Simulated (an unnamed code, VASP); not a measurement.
# Cross-check of MgTe2Pb between VASP and the unnamed code

One calculation is typed for both programs; each brings its own data sets and cutoff. How far apart do they land? The cell is invented: As first built, before any earlier steps moved the atoms (in the runner's words): it takes the MgCdTe2 structure with some of its atoms replaced by other elements, volume scaled by an estimate. It may not be a known or stable phase. The cell is taken from a series of VASP runs on this material, whose earlier steps may have relaxed, scaled or displaced it; both programs get it as it stands.

Method: plane waves, with VASP 6.6.1 beside it; band structure at LDA, band structure at PBEsol and dielectric response at PBE, in the unnamed code.

## Step 1: Starting point

The structure is tetragonal, space group P-4m2 (No. 115). The conventional cell has a = 4.856 Å, b = 4.856 Å, c = 6.989 Å, α = 90.00°, β = 90.00°, γ = 90.00°. Nearest to Pb lie 4 Te at 3.16 Å. Te has 2 Mg at 2.84 Å and 2 Pb at 3.16 Å nearest. Mg has 4 Te at 2.84 Å nearest. As first built, before any earlier steps moved the atoms (in the runner's words): sites of the MgCdTe2 structure (space group 115) filled with other elements, volume scaled by an estimate. Farther neighbours and most contacts between anions are not listed.

## Step 2: unnamed code: band structure, LDA

The unnamed code runs on its default PAW (the set named soft_2) files.

Levels along a path test the potential and the projectors away from the mesh points.

Contents of input.yaml:

```yaml
crystal:
  lattice:
    - [4.8556872069, 0.0, 0.0]
    - [0.0, 4.8556872069, 0.0]
    - [0.0, 0.0, 6.9888935447]
  atoms:
    - { symbol: Pb, position: [0.0, 0.0, 0.0] }
    - { symbol: Te, position: [0.0, 0.5, 0.2884569215] }
    - { symbol: Te, position: [0.5, 0.0, 0.7115430785] }
    - { symbol: Mg, position: [0.5, 0.5, 0.5] }
hamiltonian:
  xc: lda
  pseudopotentials: { kind: paw }
kpoints:
  mp_grid: { grid: [3, 3, 2] }
  band_path:
    path:
      - [0.0, 0.0, 0.0]
      - [0.0, 0.13333, 0.0]
      - [0.0, 0.3, 0.0]
      - [0.0, 0.46667, 0.0]
      - [0.1, 0.5, 0.0]
      - [0.26667, 0.5, 0.0]
      - [0.43333, 0.5, 0.0]
      - [0.5, 0.5, 0.0]
      - [0.43333, 0.43333, 0.0]
      - [0.26667, 0.26667, 0.0]
      - [0.1, 0.1, 0.0]
      - [0.0, 0.0, 0.03333]
      - [0.0, 0.0, 0.2]
      - [0.0, 0.0, 0.36667]
      - [0.0, 0.0, 0.5]
      - [0.0, 0.16667, 0.5]
      - [0.0, 0.3, 0.5]
      - [0.0, 0.46667, 0.5]
      - [0.1, 0.5, 0.5]
      - [0.26667, 0.5, 0.5]
      - [0.43333, 0.5, 0.5]
      - [0.5, 0.5, 0.5]
      - [0.43333, 0.43333, 0.5]
      - [0.26667, 0.26667, 0.5]
      - [0.1, 0.1, 0.5]
      - [0.0, 0.5, 0.03333]
      - [0.0, 0.5, 0.2]
      - [0.0, 0.5, 0.36667]
      - [0.5, 0.5, 0.0]
      - [0.5, 0.5, 0.16667]
      - [0.5, 0.5, 0.33333]
      - [0.5, 0.5, 0.5]
    npoints: 1
scf:
  occupations: { method: gaussian, width: 0.02 }
  n_extra_bands: 8
output:
  forces: true
  stress: true
  eigenvalues: true
  write_density: true
  write_potential: true
  elf: true
  volumetric_format: npy
```

The run is started by

```console
> dft run input.yaml --threads 2 --pin off --max-ram 4608MiB --backend cpu --events-out ev --progress --plain --runs-dir out
```

Numbers of over 12 decimals in the logs are rounded to 6 here.

The log of the run:

```text
scf.n_extra_bands = 8 over 28 filled bands (N_el = 56.0): the run solves 36 bands
Engine: dft, aarch64-unknown-linux-gnu
Pseudopotentials: kind: paw
Pseudopotential: Pb, paw, valence charge 14, recommended cutoff 420 eV (normal), Pb.paw
Pseudopotential: Te, paw, valence charge 16, recommended cutoff 420 eV (normal), Te.paw
Pseudopotential: Mg, paw, valence charge 10, recommended cutoff 420 eV (normal), Mg.paw
Functional definition: SPW92
  exchange = slater_x
  correlation = pw_c
Crystal: 4 atoms, lattice volume = 164.782 Å³
Basis set: ecut = 420 eV, 3251 PW (Γ)
Bands: 36, of which v1, the nominal top of the filled ones, is band 28 counted from 1 (27 counted from 0)
Symmetry: 8 space group operations
Space group: P-4m2 (ITA 115), of the structure as read, at distance tolerance 5.5e-5 Å
k-points: 6 of 18
Non-local potential: Pb, projectors of the file, l = 0: 2, l = 1: 2, l = 2: 2, l = 3: 2
Non-local potential: Te, projectors of the file, l = 0: 2, l = 1: 2, l = 2: 2, l = 3: 2
Non-local potential: Mg, projectors of the file, l = 0: 3, l = 1: 2, l = 2: 1
PAW form: soft (Blöchl's): semilocal exchange-correlation on the pseudo side does not see the compensation charge
PAW frozen core: Pb, regenerated for the run's functional, and the local potential with it (the file was generated under x = pbe(κ = 0.804, μ = 0.219515), c = pbe(β = 0.066725))
PAW frozen core: Te, regenerated for the run's functional, and the local potential with it (the file was generated under x = pbe(κ = 0.804, μ = 0.219515), c = pbe(β = 0.066725))
PAW frozen core: Mg, regenerated for the run's functional, and the local potential with it (the file was generated under x = pbe(κ = 0.804, μ = 0.219515), c = pbe(β = 0.066725))
PAW one-centre angular grid: Pb, 590 points (default); XC on 64 Gauss nodes
PAW one-centre angular grid: Te, 590 points (default); XC on 64 Gauss nodes
PAW one-centre angular grid: Mg, 110 points (default); XC on 64 Gauss nodes
Initial density: superposition of atomic densities (neutral atoms: chi_scale 0, normalization atom), corrected by the library's trained network
Initial wavefunctions: pseudopotential atomic-orbital guess
Functional: x = slater, c = lda
SCF iter   1: F=—  HF=-27159.894451 eV  |F-HF|=—  |Δ(HF+E_count)|=         —  Δρ=4.41e-3  dr2=3.54e-2  ethr=1.77e-3  ⟨swp⟩=9.2  Hψ=982  notcnv=0
preconditioner: auto → Resta (q_TF=auto, 2.279 Å⁻¹)  ε∞=2.4  [insulator: Δε(μ)=1.199 eV  Ē_g=12.839 eV  σ=0.020 eV  W_gap=1.00  n_scr=36 (ndim 8)  ℏωp=15.3 eV  f_vac=0.161  D(μ)=0.00/eV (n_scr^D=0)  ε∞_Penn≈2.4]
SCF iter   2: F=—  HF=-27159.882167 eV  |F-HF|=—  |Δ(HF+E_count)|=   1.23e-2  Δρ=1.83e-3  dr2=3.57e-3  ethr=6.32e-5  ⟨swp⟩=3.0  Hψ=481  notcnv=0  defer=19
SCF iter   3: F=—  HF=-27159.881184 eV  |F-HF|=—  |Δ(HF+E_count)|=   9.83e-4  Δρ=4.91e-4  dr2=4.28e-4  ethr=6.38e-6  ⟨swp⟩=2.0  Hψ=386  notcnv=0  defer=19
SCF iter   4: F=—  HF=-27159.881134 eV  |F-HF|=—  |Δ(HF+E_count)|=   4.98e-5  Δρ=1.38e-4  dr2=3.76e-5  ethr=7.64e-7  ⟨swp⟩=2.0  Hψ=239  notcnv=0  defer=19
SCF iter   5: F=—  HF=-27159.881138 eV  |F-HF|=—  |Δ(HF+E_count)|=   3.91e-6  Δρ=2.61e-5  dr2=1.79e-6  ethr=6.72e-8  ⟨swp⟩=2.0  Hψ=250  notcnv=0  defer=19
SCF iter   6: F=—  HF=-27159.881138 eV  |F-HF|=—  |Δ(HF+E_count)|=   4.50e-7  Δρ=6.99e-6  dr2=1.24e-7  ethr=3.20e-9  ⟨swp⟩=2.0  Hψ=339  notcnv=0  defer=19
SCF iter   7: F=-27159.881138 eV  HF=-27159.881138 eV  |F-HF|=1.01e-9  |Δ(HF+E_count)|=  8.69e-10  Δρ=1.89e-6  dr2=9.13e-9  ethr=1.79e-10  ⟨swp⟩=15.5  Hψ=1751  notcnv=0
SCF 1 converged in 7 iterations: F = -27159.881138 eV  dr2 = 9.13e-9
  greatest PAW one-centre occupation: 1.000 electrons in one spin orbital (limit 2), on the Mg atom at site 3 (counted from 0), in its partial waves of l = 0
NSCF: frozen V_eff on 32 k-points
SCF converged after 7 iterations
Free energy (F): -27159.881138 eV
Harris-Foulkes:  -27159.881138 eV  (|F-HF|=1.01e-9)
Internal energy: -27159.881138 eV  (E = F + TS)
E sigma→0 (E₀):  -27159.881138 eV
Fermi energy:    5.109415 eV
--- Per-component energies (eV) ---
  E_band       = -1115.270092
  E_kinetic    = 725.798689
  E_local      = -6516.967014  (includes V_loc(G=0)·N_el)
  E_nonlocal   = -158.787145
  E_hartree    = 3171.387461
  E_xc         = -494.204175
  E_vxc        = -378.708276  (∫ρ·V_xc dr)
  E_paw        = -19393.093324  (= ΣΔE_a)
  E_vpaw       = -1129.385158  (= ΣTr[D̂ρ^β])
  E_aug_tail   = -0.000365  (compensation charges beyond the density's cutoff)
  E_ewald      = -4495.445353
  E_core_change = 1.430088  (= ΣΔE_core)
  E_smearing   = -0.000000  (= −TS)
  E_closure    = -0.000000  (closes the sum)
  Σ components = -27159.881138   (vs F -27159.881138, Δ=0.00e0)
--- Forces (eV/Å), atoms counted from 1 ---
  atom   1  Pb     0.00000000     0.00000000    -0.00000000
  atom   2  Te    -0.00000000     0.00000000    -0.14898013
  atom   3  Te    -0.00000000     0.00000000     0.14898013
  atom   4  Mg    -0.00000000     0.00000000     0.00000000
  max |Σ_I F_I| component: 1.59e-16 eV/Å
--- Stress (GPa, compression-positive) ---
       -1.969848       0.000000       0.000000
        0.000000      -1.969848       0.000000
        0.000000       0.000000      -2.355794
  P = ⅓ Tr σ = -2.0985 GPa (-20.985 kbar)
--- Band table (eV; the first three rows and the last of 6) ---
  k-point 0: bands = [... 24 lower, 2.7956, 3.2216, 3.6417, 3.6417, 6.1570, 6.3942, 6.9383, 6.9383, ... 4 higher]
  k-point 1: bands = [... 24 lower, 2.8465, 2.9533, 2.9533, 4.3113, 5.7241, 7.0743, 7.4183, 7.5607, ... 4 higher]
  k-point 2: bands = [... 24 lower, 2.5475, 2.7476, 3.4072, 4.4093, 6.5161, 7.1643, 7.2080, 7.4990, ... 4 higher]
  k-point 5: bands = [... 24 lower, 1.9607, 2.5867, 2.9686, 4.4943, 6.4075, 7.1766, 8.1471, 8.7011, ... 4 higher]
```

Run time: 12 s. Hardware: 2 threads of Arm Neoverse N1, shared host; peak memory 0.42 GiB.

Reading the cycles: dr2 is the Hartree energy of the density residual (eV), the measure of convergence; HF is the Harris–Foulkes estimate of the energy, which meets the free energy F at convergence.

## Step 3: VASP: band structure, LDA

The same cell, functional (in two slightly different forms), mesh and smearing now go to VASP, with its own data sets and cutoff.

Lines of VASP's logs that name or quote its potential files are left out.

Contents of INCAR:

```
SYSTEM = MgTe2Pb
PREC = Accurate
ENCUT = 400
EDIFF = 1E-06
NELM = 100
ISMEAR = 0
SIGMA = 0.02
LREAL = .FALSE.
ALGO = Normal
GGA = CA
NBANDS = 28
LORBIT = 11
LWAVE = .FALSE.
LCHARG = .FALSE.
KPAR = 2
NCORE = 2
```

Contents of POSCAR:

```
MgTe2Pb
1.0
    4.8556872069      0.0000000000      0.0000000000
    0.0000000000      4.8556872069      0.0000000000
    0.0000000000      0.0000000000      6.9888935447
Pb Te Mg
1 2 1
Direct
    0.0000000000      0.0000000000      0.0000000000
    0.0000000000      0.5000000000      0.2884569215
    0.5000000000      0.0000000000      0.7115430785
    0.5000000000      0.5000000000      0.5000000000
```

Contents of KPOINTS:

```
Automatic mesh
0
Gamma
3 3 2
0 0 0
```

Contents of KPOINTS_OPT:

```
Line mode
16
Line-mode
Reciprocal
  0.00000000   0.00000000   0.00000000 GAMMA
  0.00000000   0.50000000   0.00000000 X

  0.00000000   0.50000000   0.00000000 X
  0.50000000   0.50000000   0.00000000 M

  0.50000000   0.50000000   0.00000000 M
  0.00000000   0.00000000   0.00000000 GAMMA

  0.00000000   0.00000000   0.00000000 GAMMA
  0.00000000   0.00000000   0.50000000 Z

  0.00000000   0.00000000   0.50000000 Z
  0.00000000   0.50000000   0.50000000 R

  0.00000000   0.50000000   0.50000000 R
  0.50000000   0.50000000   0.50000000 A

  0.50000000   0.50000000   0.50000000 A
  0.00000000   0.00000000   0.50000000 Z

  0.00000000   0.50000000   0.00000000 X
  0.00000000   0.50000000   0.50000000 R

  0.50000000   0.50000000   0.00000000 M
  0.50000000   0.50000000   0.50000000 A
```

The projector-augmented-wave data sets are Pb_d, Te and Mg (PBE family, release 64).

The run is started by

```console
> mpirun -np 4 vasp_std
```

The log of the run:

```text
[banner, memory and clock lines left out]
running    4 mpi-ranks, on    1 nodes
 distrk:  each k-point on    2 cores,    2 groups
 distr:  one band on    2 cores,    1 groups

 POSCAR found type information on POSCAR PbTeMg
 POSCAR found :  3 types and       4 ions
|                                                                             |
|               ----> ADVICE to this user running VASP <----                  |
|                                                                             |
|     You enforced a specific xc type in the INCAR file but a different       |
|     [... a line on the potential file left out ...]
|     I HOPE YOU KNOW WHAT YOU ARE DOING!                                     |
|                                                                             |

 LDA part: xc-table for (Slater(with rela. corr.)+CA(PZ))
 , standard interpolation
 POSCAR, INCAR and KPOINTS ok, starting setup
 FFT: planning ... GRIDC
 FFT: planning ... GRID_SOFT
 FFT: planning ... GRID
 WAVECAR not read
 entering main loop
       N       E                     dE             d eps       ncg     rms          rms(c)
DAV:   1     0.186197775757E+03    0.18620E+03   -0.93470E+03   336   0.676E+02
DAV:   2     0.944012538311E+00   -0.18525E+03   -0.17526E+03   352   0.202E+02
DAV:   3    -0.152008894700E+02   -0.16145E+02   -0.15965E+02   436   0.678E+01
DAV:   4    -0.157615275227E+02   -0.56064E+00   -0.56020E+00   448   0.154E+01
DAV:   5    -0.157772777157E+02   -0.15750E-01   -0.15749E-01   456   0.211E+00    0.389E+00
DAV:   6    -0.152765047430E+02    0.50077E+00   -0.76349E-01   472   0.447E+00    0.227E+00
DAV:   7    -0.152264344657E+02    0.50070E-01   -0.25412E-01   376   0.168E+00    0.122E+00
DAV:   8    -0.152216112839E+02    0.48232E-02   -0.24427E-02   424   0.894E-01    0.382E-01
DAV:   9    -0.152213118978E+02    0.29939E-03   -0.49856E-03   432   0.384E-01    0.121E-01
DAV:  10    -0.152212519046E+02    0.59993E-04   -0.66115E-04   412   0.138E-01    0.477E-02
DAV:  11    -0.152213059235E+02   -0.54019E-04   -0.19241E-04   364   0.589E-02    0.373E-02
DAV:  12    -0.152212942729E+02    0.11651E-04   -0.23603E-05   376   0.206E-02    0.221E-02
DAV:  13    -0.152212954235E+02   -0.11506E-05   -0.42595E-06   376   0.694E-03    0.838E-03
DAV:  14    -0.152212950747E+02    0.34883E-06   -0.99279E-07   292   0.552E-03
   1 F= -.15221295E+02 E0= -.15221295E+02  d E =-.547050E-34
 Start KPOINTS_OPT (optional k-point list driver)
k-point batch [1-6\144]
       N       E                     dE             ncg
DAV:   1     0.142402331123E+03   -0.15949E+03      336
DAV:   2    -0.965868689322E+03   -0.11083E+04      380
DAV:   3    -0.105720638841E+04   -0.91338E+02      420
DAV:   4    -0.106021159311E+04   -0.30052E+01      412
DAV:   5    -0.106036604274E+04   -0.15445E+00      484
DAV:   6    -0.106037207593E+04   -0.60332E-02      444
DAV:   7    -0.106037212485E+04   -0.48919E-04      496
DAV:   8    -0.106037212567E+04   -0.81980E-06      360
[...]
k-point batch [139-144\144]
       N       E                     dE             ncg
DAV:   1     0.160656665665E+02   -0.42043E+04      336
DAV:   2    -0.101754053321E+04   -0.10336E+04      372
DAV:   3    -0.110234475699E+04   -0.84804E+02      448
DAV:   4    -0.110491109196E+04   -0.25663E+01      396
DAV:   5    -0.110505345793E+04   -0.14237E+00      548
DAV:   6    -0.110505437986E+04   -0.92193E-03      424
DAV:   7    -0.110505442074E+04   -0.40883E-04      540
DAV:   8    -0.110505442098E+04   -0.23451E-06      324
```

Parts of OUTCAR (step 3):

```text
ion  position               nearest neighbor table
   1  0.000  0.000  0.000-   2 3.16   3 3.16   2 3.16   3 3.16
   2  0.000  0.500  0.288-   4 2.84   4 2.84   1 3.16   1 3.16
   3  0.500  0.000  0.712-   4 2.84   4 2.84   1 3.16   1 3.16
   4  0.500  0.500  0.500-   2 2.84   3 2.84   3 2.84   2 2.84

  LATTYP: Found a simple tetragonal cell.
 ALAT       =     4.8556872069
 C/A-ratio  =     1.4393212015

 Subroutine GETGRP returns: Found  8 space group operations
 (whereof  8 operations were pure point group operations)

The static configuration has the point symmetry D_2d.

 Found      6 irreducible k-points:

   k-points           NKPTS =      6   k-points in BZ     NKDIM =      6   number of bands    NBANDS=     28

   dimension x,y,z NGX =    32 NGY =   32 NGZ =   48
   dimension x,y,z NGXF=    64 NGYF=   64 NGZF=   96

   ENCUT  =  400.0 eV  29.40 Ry    5.42 a.u.   7.92  7.92 11.40*2*pi/ulx,y,z

   NELECT =      28.0000    total number of electrons

 k-points in reciprocal lattice and weights: Automatic mesh
   0.00000000  0.00000000  0.00000000       0.056
   0.33333333  0.00000000  0.00000000       0.222
   0.33333333  0.33333333  0.00000000       0.222
   0.00000000  0.00000000  0.50000000       0.056
   0.33333333  0.00000000  0.50000000       0.222
   0.33333333  0.33333333  0.50000000       0.222

 average (electrostatic) potential at core
       1 -94.5921       2 -90.8447       3 -90.8447       4 -38.8349

 E-fermi :   2.4441

 k-point     1 :       0.0000    0.0000    0.0000
  band No.  band energies     occupation
    ...
     10       0.1426      2.00000
     11       0.5782      2.00000
     12       0.9864      2.00000
     13       1.4086      2.00000
     14       1.4086      2.00000
     15       3.9212      0.00000
     16       4.1666      0.00000
     17       4.6989      0.00000
     18       4.6989      0.00000
     19       5.4490      0.00000
    ...

 k-point     2 :       0.3333    0.0000    0.0000
  band No.  band energies     occupation
    ...
     10      -0.5430      2.00000
     11       0.3079      2.00000
     12       0.5079      2.00000
     13       1.1723      2.00000
     14       2.1893      2.00000
     15       4.2785      0.00000
     16       4.9425      0.00000
     17       4.9716      0.00000
     18       5.2664      0.00000
     19       7.0809      0.00000
    ...

 k-point     3 :       0.3333    0.3333    0.0000
  band No.  band energies     occupation
    ...
     10      -0.2539      2.00000
     11      -0.1538      2.00000
     12       0.3219      2.00000
     13       0.4622      2.00000
     14       1.8900      2.00000
     15       3.6876      0.00000
     16       4.2904      0.00000
     17       5.9666      0.00000
     18       6.2485      0.00000
     19       7.6326      0.00000
    ...

  Total       -1.8972962     -1.8972962     -2.2918610      0.0000000      0.0000000      0.0000000
  in kB      -18.4474303    -18.4474303    -22.2837884      0.0000000      0.0000000      0.0000000
  external PRESSURE =     -19.7262163 kB  Pullay stress =       0.0000000 kB

  energy-cutoff  :      400.00
  volume of cell :      164.78
      direct lattice vectors                 reciprocal lattice vectors
     4.855687207  0.000000000  0.000000000     0.205944073  0.000000000  0.000000000
     0.000000000  4.855687207  0.000000000     0.000000000  0.205944073  0.000000000
     0.000000000  0.000000000  6.988893545     0.000000000  0.000000000  0.143084165

 POSITION                                       TOTAL-FORCE (eV/Angst)
 -----------------------------------------------------------------------------------
      0.00000      0.00000      0.00000         0.000000     -0.000000      0.000000
      0.00000      2.42784      2.01599         0.000000      0.000000     -0.147054
      2.42784      0.00000      4.97290         0.000000     -0.000000      0.147054
      2.42784      2.42784      3.49445         0.000000     -0.000000      0.000000
 -----------------------------------------------------------------------------------
    total drift:                                0.000000      0.000000      0.000000

  FREE ENERGIE OF THE ION-ELECTRON SYSTEM (eV)
  ---------------------------------------------------
  free  energy   TOTEN  =       -15.2212950747 eV

  energy  without entropy=      -15.2212950747  energy(sigma->0) =      -15.22129507

 total charge
# of ion       s       p       d       tot
------------------------------------------
    1        1.463   0.595   9.816  11.874
    2        1.366   2.047   0.011   3.424
    3        1.366   2.047   0.011   3.424
    4        0.173   0.118   0.022   0.313
--------------------------------------------------
tot          4.368   4.806   9.859  19.034

[... 3 further parts left out ...]
```

The run ends at a pressure of -1.97 GPa, with forces up to 0.15 eV/Å.

(Continued in part 2 of 2.)

[Lines on the potential files, build, host, timing and source positions are cut from VASP's logs without a mark.]

[Logs are printed without paths, hosts, clocks, repeated set-up lines and the standing remarks that a program may print on its own settings, such as how far it seeks lower states.]

[Hosts, paths, dates, database ids (printed as entryN), source tags and the programs' standing remarks are cut or masked in the printed files.]
